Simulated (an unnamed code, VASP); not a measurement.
# Cross-check of Ba18PF35 (P_F) between VASP and the unnamed code, part 2 of 2

Aim: how closely do two programs agree when they are given the same cell, functional and k mesh?  The structure shown is the end of the VASP relaxation below.

VASP 6.6.1 and the unnamed code.

So far: Set-up; VASP: relaxation, PBEsol.

## 3. The unnamed code: single point, PBEsol

Level of this step: the unnamed code beside VASP: Kohn-Sham DFT, plane waves, PBEsol (unnamed code).

The unnamed code runs on its default PAW (the set named soft_2) files.

The same cell, functional, mesh and smearing now go to the unnamed code, which takes its cutoff from its data sets.

File input.yaml:

```yaml
crystal:
  lattice:
    - [0.0, 6.17870106, 6.17870106]
    - [9.26805159, 0.0, 9.26805159]
    - [9.26805159, 9.26805159, 0.0]
  atoms:
    - { symbol: Ba, position: [0.00168017, 0.99912009, 0.99937995] }
    - { symbol: Ba, position: [0.99705686, 0.00100146, 0.33462518] }
    - { symbol: Ba, position: [0.99945057, 0.99976916, 0.66733249] }
    - { symbol: Ba, position: [0.99679011, 0.3340398, 0.00210411] }
    - { symbol: Ba, position: [0.01618447, 0.32859945, 0.32967873] }
    - { symbol: Ba, position: [0.00070427, 0.33449719, 0.66557904] }
    - { symbol: Ba, position: [0.99918225, 0.66671271, 0.00020725] }
    - { symbol: Ba, position: [0.00013813, 0.66478566, 0.33476235] }
    - { symbol: Ba, position: [0.00072018, 0.66604176, 0.66648071] }
    - { symbol: Ba, position: [0.4994855, 0.99993573, 1.56e-05] }
    - { symbol: Ba, position: [0.50348887, 0.99713175, 0.3329389] }
    - { symbol: Ba, position: [0.50048326, 0.99951137, 0.66733694] }
    - { symbol: Ba, position: [0.50346393, 0.33282104, 0.99761449] }
    - { symbol: Ba, position: [0.49538108, 0.32914572, 0.33018734] }
    - { symbol: Ba, position: [0.4946358, 0.32951601, 0.67753968] }
    - { symbol: Ba, position: [0.50016793, 0.66679563, 0.99994006] }
    - { symbol: Ba, position: [0.49383813, 0.67711889, 0.32952753] }
    - { symbol: Ba, position: [0.49968694, 0.66663639, 0.66663273] }
    - { symbol: F, position: [0.12764802, 0.07936195, 0.07982256] }
    - { symbol: F, position: [0.39481946, 0.23694998, 0.23747574] }
    - { symbol: F, position: [0.13195189, 0.07580003, 0.41962489] }
    - { symbol: F, position: [0.35521202, 0.23497112, 0.59881248] }
    - { symbol: F, position: [0.1267798, 0.07494869, 0.75673704] }
    - { symbol: F, position: [0.36623541, 0.24385728, 0.93349112] }
    - { symbol: F, position: [0.1318041, 0.4188933, 0.07692084] }
    - { symbol: F, position: [0.35471165, 0.59803527, 0.23544269] }
    - { symbol: F, position: [0.12471839, 0.41636416, 0.41722786] }
    - { symbol: F, position: [0.35370528, 0.59828154, 0.59701918] }
    - { symbol: F, position: [0.11812104, 0.41788127, 0.75514681] }
    - { symbol: F, position: [0.37526634, 0.58399268, 0.91605724] }
    - { symbol: F, position: [0.12641435, 0.75633647, 0.07516408] }
    - { symbol: F, position: [0.36628245, 0.93310839, 0.24388588] }
    - { symbol: F, position: [0.11741849, 0.75429585, 0.41819712] }
    - { symbol: F, position: [0.37544225, 0.91586521, 0.58427751] }
    - { symbol: F, position: [0.12153573, 0.75224666, 0.75267524] }
    - { symbol: F, position: [0.37743759, 0.91589434, 0.91631381] }
    - { symbol: F, position: [0.63322218, 0.07992831, 0.0799364] }
    - { symbol: F, position: [0.89297225, 0.23591019, 0.23697624] }
    - { symbol: F, position: [0.6249071, 0.07620091, 0.41910489] }
    - { symbol: F, position: [0.89467976, 0.23543654, 0.5988798] }
    - { symbol: F, position: [0.62553782, 0.07796524, 0.75490521] }
    - { symbol: F, position: [0.8763141, 0.24910702, 0.91689625] }
    - { symbol: F, position: [0.62457913, 0.41850184, 0.07720863] }
    - { symbol: F, position: [0.8944715, 0.59812276, 0.23568155] }
    - { symbol: F, position: [0.87210308, 0.58473225, 0.58504259] }
    - { symbol: F, position: [0.62349429, 0.41821126, 0.75376997] }
    - { symbol: F, position: [0.87419291, 0.58437751, 0.91576785] }
    - { symbol: F, position: [0.62520845, 0.75473182, 0.07792841] }
    - { symbol: F, position: [0.87628449, 0.91633658, 0.24929954] }
    - { symbol: F, position: [0.62312529, 0.75354968, 0.41804666] }
    - { symbol: F, position: [0.87454703, 0.91511724, 0.58506629] }
    - { symbol: F, position: [0.62445783, 0.74993999, 0.75037052] }
    - { symbol: F, position: [0.87306604, 0.91671585, 0.91710298] }
    - { symbol: P, position: [0.62524111, 0.41657536, 0.41688089] }
total_charge: -2
hamiltonian:
  xc: pbesol
  pseudopotentials: { kind: paw }
kpoints:
  mp_grid: { grid: [2, 1, 1] }
scf:
  occupations: { method: gaussian, width: 0.05 }
  n_extra_bands: 17
output:
  forces: true
  eigenvalues: true
  write_density: true
  write_potential: true
  elf: true
  volumetric_format: npy
```

Started as:

```bash
$ dft run input.yaml --threads 8 --pin off --max-ram 18432MiB --backend cpu --events-out ev --progress --plain --runs-dir out
```

Numbers of over 12 decimals in the logs are rounded to 6 here.

What it wrote:

```text
scf.n_extra_bands = 17 over 216 filled bands (N_el = 432.0): the run solves 233 bands
Engine: dft, aarch64-unknown-linux-gnu
Pseudopotentials: kind: paw
Pseudopotential: Ba, paw, valence charge 10, recommended cutoff 420 eV (normal), Ba.paw
Pseudopotential: F, paw, valence charge 7, recommended cutoff 420 eV (normal), F.paw
Pseudopotential: P, paw, valence charge 5, recommended cutoff 420 eV (normal), P.paw
Functional definition: PBEsol
  exchange = pbesol_x
  correlation = pbesol_c
Crystal: 54 atoms, lattice volume = 1061.461 Å³
Basis set: ecut = 420 eV, 20687 PW (Γ), exchange–correlation on 120×180×180 points (8 copies of the dense FFT grid, shifted against one another)
Bands: 233, of which v1, the nominal top of the filled ones, is band 216 counted from 1 (215 counted from 0)
Symmetry: 1 space group operations
Space group: P1 (ITA 1), of the structure as read, at distance tolerance 1.0e-4 Å
k-points: 2
Non-local potential: Ba, projectors of the file, l = 0: 3, l = 1: 2, l = 2: 2, l = 3: 2
Non-local potential: F, projectors of the file, l = 0: 2, l = 1: 2, l = 2: 1
Non-local potential: P, projectors of the file, l = 0: 2, l = 1: 2, l = 2: 2
PAW form: soft (Blöchl's): semilocal exchange-correlation on the pseudo side does not see the compensation charge
PAW frozen core: Ba, regenerated for the run's functional, and the local potential with it (the file was generated under x = pbe(κ = 0.804, μ = 0.219515), c = pbe(β = 0.066725))
PAW frozen core: F, regenerated for the run's functional, and the local potential with it (the file was generated under x = pbe(κ = 0.804, μ = 0.219515), c = pbe(β = 0.066725))
PAW frozen core: P, regenerated for the run's functional, and the local potential with it (the file was generated under x = pbe(κ = 0.804, μ = 0.219515), c = pbe(β = 0.066725))
PAW one-centre angular grid: Ba, 194 points (default); XC on 64 Gauss nodes
PAW one-centre angular grid: F, 110 points (default); XC on 64 Gauss nodes
PAW one-centre angular grid: P, 110 points (default); XC on 64 Gauss nodes
Initial density: superposition of atomic densities (neutral atoms scaled as one to the charged cell's electrons: chi_scale 0, normalization atom), corrected by the library's trained network
Initial wavefunctions: pseudopotential atomic-orbital guess
Functional: x = pbesol(κ = 0.804, μ = 0.123457), c = pbesol(β = 0.046)
SCF iter   1: F=—  HF=-134373.846943 eV  |F-HF|=—  |Δ(HF+E_count)|=         —  Δρ=2.73e-2  dr2=8.48e0  ethr=1.77e-3  ⟨swp⟩=9.5  Hψ=2633  notcnv=0
preconditioner: auto → Resta (q_TF=auto, 2.349 Å⁻¹)  ε∞=3.9  [insulator: Δε(μ)=3.663 eV  Ē_g=13.327 eV  σ=0.050 eV  W_gap=1.00  n_scr=222 (ndim 8)  ℏωp=22.7 eV  f_vac=0.124  D(μ)=0.00/eV (n_scr^D=0)  ε∞_Penn≈3.9]
SCF iter   2: F=—  HF=-134371.678120 eV  |F-HF|=—  |Δ(HF+E_count)|=    2.17e0  Δρ=8.04e-3  dr2=9.78e-1  ethr=1.77e-3  ⟨swp⟩=3.0  Hψ=817  notcnv=0  defer=22
SCF iter   3: F=—  HF=-134371.465554 eV  |F-HF|=—  |Δ(HF+E_count)|=   2.13e-1  Δρ=2.62e-3  dr2=3.51e-1  ethr=2.26e-4  ⟨swp⟩=3.0  Hψ=815  notcnv=0  defer=22
SCF iter   4: F=—  HF=-134371.383029 eV  |F-HF|=—  |Δ(HF+E_count)|=   8.25e-2  Δρ=1.50e-3  dr2=1.15e-1  ethr=8.13e-5  ⟨swp⟩=5.0  Hψ=691  notcnv=0  defer=22
SCF iter   5: F=—  HF=-134371.352731 eV  |F-HF|=—  |Δ(HF+E_count)|=   3.03e-2  Δρ=4.68e-4  dr2=5.81e-3  ethr=2.66e-5  ⟨swp⟩=3.5  Hψ=821  notcnv=0  defer=18
SCF iter   6: F=—  HF=-134371.353834 eV  |F-HF|=—  |Δ(HF+E_count)|=   1.10e-3  Δρ=4.21e-4  dr2=1.35e-3  ethr=1.34e-6  ⟨swp⟩=3.0  Hψ=792  notcnv=0  defer=18
SCF iter   7: F=—  HF=-134371.353835 eV  |F-HF|=—  |Δ(HF+E_count)|=   1.22e-6  Δρ=1.00e-4  dr2=1.30e-4  ethr=3.13e-7  ⟨swp⟩=2.0  Hψ=844  notcnv=0  defer=18
SCF iter   8: F=—  HF=-134371.353889 eV  |F-HF|=—  |Δ(HF+E_count)|=   5.42e-5  Δρ=2.36e-5  dr2=1.53e-5  ethr=3.00e-8  ⟨swp⟩=3.0  Hψ=790  notcnv=0  defer=18
SCF iter   9: F=—  HF=-134371.354467 eV  |F-HF|=—  |Δ(HF+E_count)|=   5.78e-4  Δρ=9.42e-6  dr2=1.05e-6  ethr=3.54e-9  ⟨swp⟩=2.5  Hψ=791  notcnv=0  defer=18
SCF iter  10: F=—  HF=-134371.354468 eV  |F-HF|=—  |Δ(HF+E_count)|=   9.82e-7  Δρ=1.08e-5  dr2=7.49e-7  ethr=2.42e-10  ⟨swp⟩=3.0  Hψ=848  notcnv=0  defer=18
SCF iter  11: F=-134371.354468 eV  HF=-134371.354468 eV  |F-HF|=2.77e-8  |Δ(HF+E_count)|=   1.23e-7  Δρ=1.23e-6  dr2=1.88e-8  ethr=2.31e-11  ⟨swp⟩=19.0  Hψ=4886  notcnv=0
SCF 1 converged in 11 iterations: F = -134371.354468 eV  dr2 = 1.88e-8
  greatest PAW one-centre occupation: 0.955 electrons in one spin orbital (limit 2), on the Ba atom at site 9 (counted from 0), in its partial waves of l = 0
SCF converged after 11 iterations
Free energy (F): -134371.354468 eV
Harris-Foulkes:  -134371.354468 eV  (|F-HF|=2.77e-8)
Internal energy: -134371.354468 eV  (E = F + TS)
E sigma→0 (E₀):  -134371.354468 eV
Fermi energy:    8.966252 eV
--- Per-component energies (eV) ---
  E_band       = -1760.023703
  E_kinetic    = 10383.561565
  E_local      = -27441.077237  (includes V_loc(G=0)·N_el)
  E_nonlocal   = 3669.905068
  E_hartree    = 10359.525659
  E_xc         = -5868.261279
  E_vxc        = -6117.054797  (∫ρ·V_xc dr)
  E_paw        = -99859.036728  (= ΣΔE_a)
  E_vpaw       = -2974.475403  (= ΣTr[D̂ρ^β])
  E_aug_tail   = 0.071048  (compensation charges beyond the density's cutoff)
  E_ewald      = -25620.299949
  E_core_change = 4.257385  (= ΣΔE_core)
  E_smearing   = -0.000000  (= −TS)
  E_closure    = 0.000000  (closes the sum)
  E_deformation_potential = -30.198120  (in the stress; not in F)
  Σ components = -134371.354468   (vs F -134371.354468, Δ=0.00e0)
--- Forces (eV/Å), atoms counted from 1 ---
  atom   1  Ba    -0.02834543     0.00499780    -0.00401745
  atom   2  Ba     0.02455162    -0.02181937     0.03262926
  atom   3  Ba     0.02891093    -0.01486431     0.03494706
  atom   4  Ba     0.01985544     0.03176350    -0.01451863
  atom   5  Ba     0.03430811    -0.02300344    -0.01767043
  atom   6  Ba    -0.07212779     0.00271889    -0.00380663
  atom   7  Ba     0.03330672     0.03380210    -0.00971941
  atom   8  Ba    -0.06392492    -0.00069571     0.01113213
  atom   9  Ba    -0.01770281     0.02871765     0.03075057
  atom  10  Ba     0.00770816     0.00215917    -0.00330775
  atom  11  Ba     0.00948659    -0.01194670     0.00002050
  atom  12  Ba     0.03097643    -0.04036345     0.01701378
  atom  13  Ba     0.00756955    -0.00137414    -0.02014772
  atom  14  Ba     0.04075722     0.02755855     0.03271670
  atom  15  Ba    -0.04446753    -0.04052890     0.02643743
  atom  16  Ba     0.03622660     0.01683691    -0.03865435
  atom  17  Ba    -0.03219905     0.03338379    -0.03259006
  atom  18  Ba    -0.01298223    -0.03023942    -0.02944582
  atom  19  F     -0.00894906    -0.01259053    -0.01090915
  atom  20  F     -0.00467830     0.00293699     0.00452076
  atom  21  F      0.00108299     0.00433553     0.00679659
  atom  22  F      0.00636619     0.00462777    -0.06730256
  atom  23  F     -0.00843085     0.02373852    -0.02673218
  atom  24  F     -0.00835879    -0.00026092     0.00717087
[...]
atom  47  F     -0.00423704     0.00140808     0.00329871
  atom  48  F      0.00810724    -0.01346135     0.00622067
  atom  49  F      0.00087372     0.00256773    -0.01093602
  atom  50  F      0.01552821    -0.00456002     0.02240992
  atom  51  F     -0.00391300    -0.00139717     0.00090633
  atom  52  F     -0.00841945     0.00123700     0.00219142
  atom  53  F      0.00317838    -0.00703876    -0.00702496
  atom  54  P      0.01437290     0.00322380    -0.00811598
  max |Σ_I F_I| component: 5.01e-6 eV/Å
--- Band table (eV) ---
  k-point 0: bands = [... 212 lower, 3.2379, 7.9818, 7.9889, 8.0498, 9.8827, 10.5140, 10.5841, 10.6460, ... 13 higher]
  k-point 1: bands = [... 212 lower, 3.2382, 7.9804, 8.0044, 8.0114, 10.6213, 10.6894, 10.7122, 10.7893, ... 13 higher]
```

The job ended after 22 s (8 threads of Arm Neoverse N1, shared host; peak memory 2.9 GiB).

Reading the cycles: dr2 is the Hartree energy of the density residual (eV), the measure of convergence; HF is the Harris–Foulkes estimate of the energy, which meets the free energy F at convergence.

## 4. Side by side

Known differences besides the PAW data sets themselves: the cutoff is 420 eV in the unnamed code and 400 eV in VASP (PREC = Normal, projectors in real space); the unnamed code makes its cores anew for this functional, VASP keeps those of its PBE data sets; VASP leaves aspherical gradient terms in its spheres out (LASPH is not set), the unnamed code keeps them. Total energies have different zeros and are not compared.

The two programs side by side:

```
              quantity  unnamed  VASP  difference
gap on the k mesh (eV)   1.833  1.787      +0.046
```

At this near-relaxed geometry the largest component of a force difference is 71 meV/Å.

## 5. Further runs

The difference is large enough to ask for its cause, so further runs change the set-up of one program at a time, as the table lists.

```csv
run,r.m.s. force difference (meV/Å)
as above,23
"cores kept as stored, as VASP does, whose cores stay as stored",23
The unnamed code's larger PAW set (cutoff 1300 eV),24
norm-conserving potentials (cutoff 1143 eV),25
```

Wall times of the further runs, in the table's order: the unnamed code 22 s, the unnamed code 1.9 min and the unnamed code 84 s, on 8 threads of Arm Neoverse N1, shared host.

## 6. Results

* r.m.s. force difference (single point, PBEsol): 23 meV/Å
* difference in gap on the k mesh (single point, PBEsol): 0.046 eV

**Reading.** The r.m.s. force difference is 23 meV/Å (single point, PBEsol), beyond the 12 meV/Å picked in this series as the mark of a large difference. For single point, PBEsol: no further run halves the r.m.s. force difference; only the unnamed code's side was varied, and the unnamed code's runs with other potentials lie closer to each other than to VASP, which for this quantity points to VASP's side; this was not tested here. How closely two codes agree says nothing of how well the functional describes the real material.

[Lines on the potential files, build, host, timing and source positions are cut from VASP's logs without a mark.]

[Logs are printed without paths, hosts, clocks, repeated set-up lines and the standing remarks that a program may print on its own settings, such as how far it seeks lower states.]

[Hosts, paths, dates, database ids (printed as entryN), source tags and the programs' standing remarks are cut or masked in the printed files.]
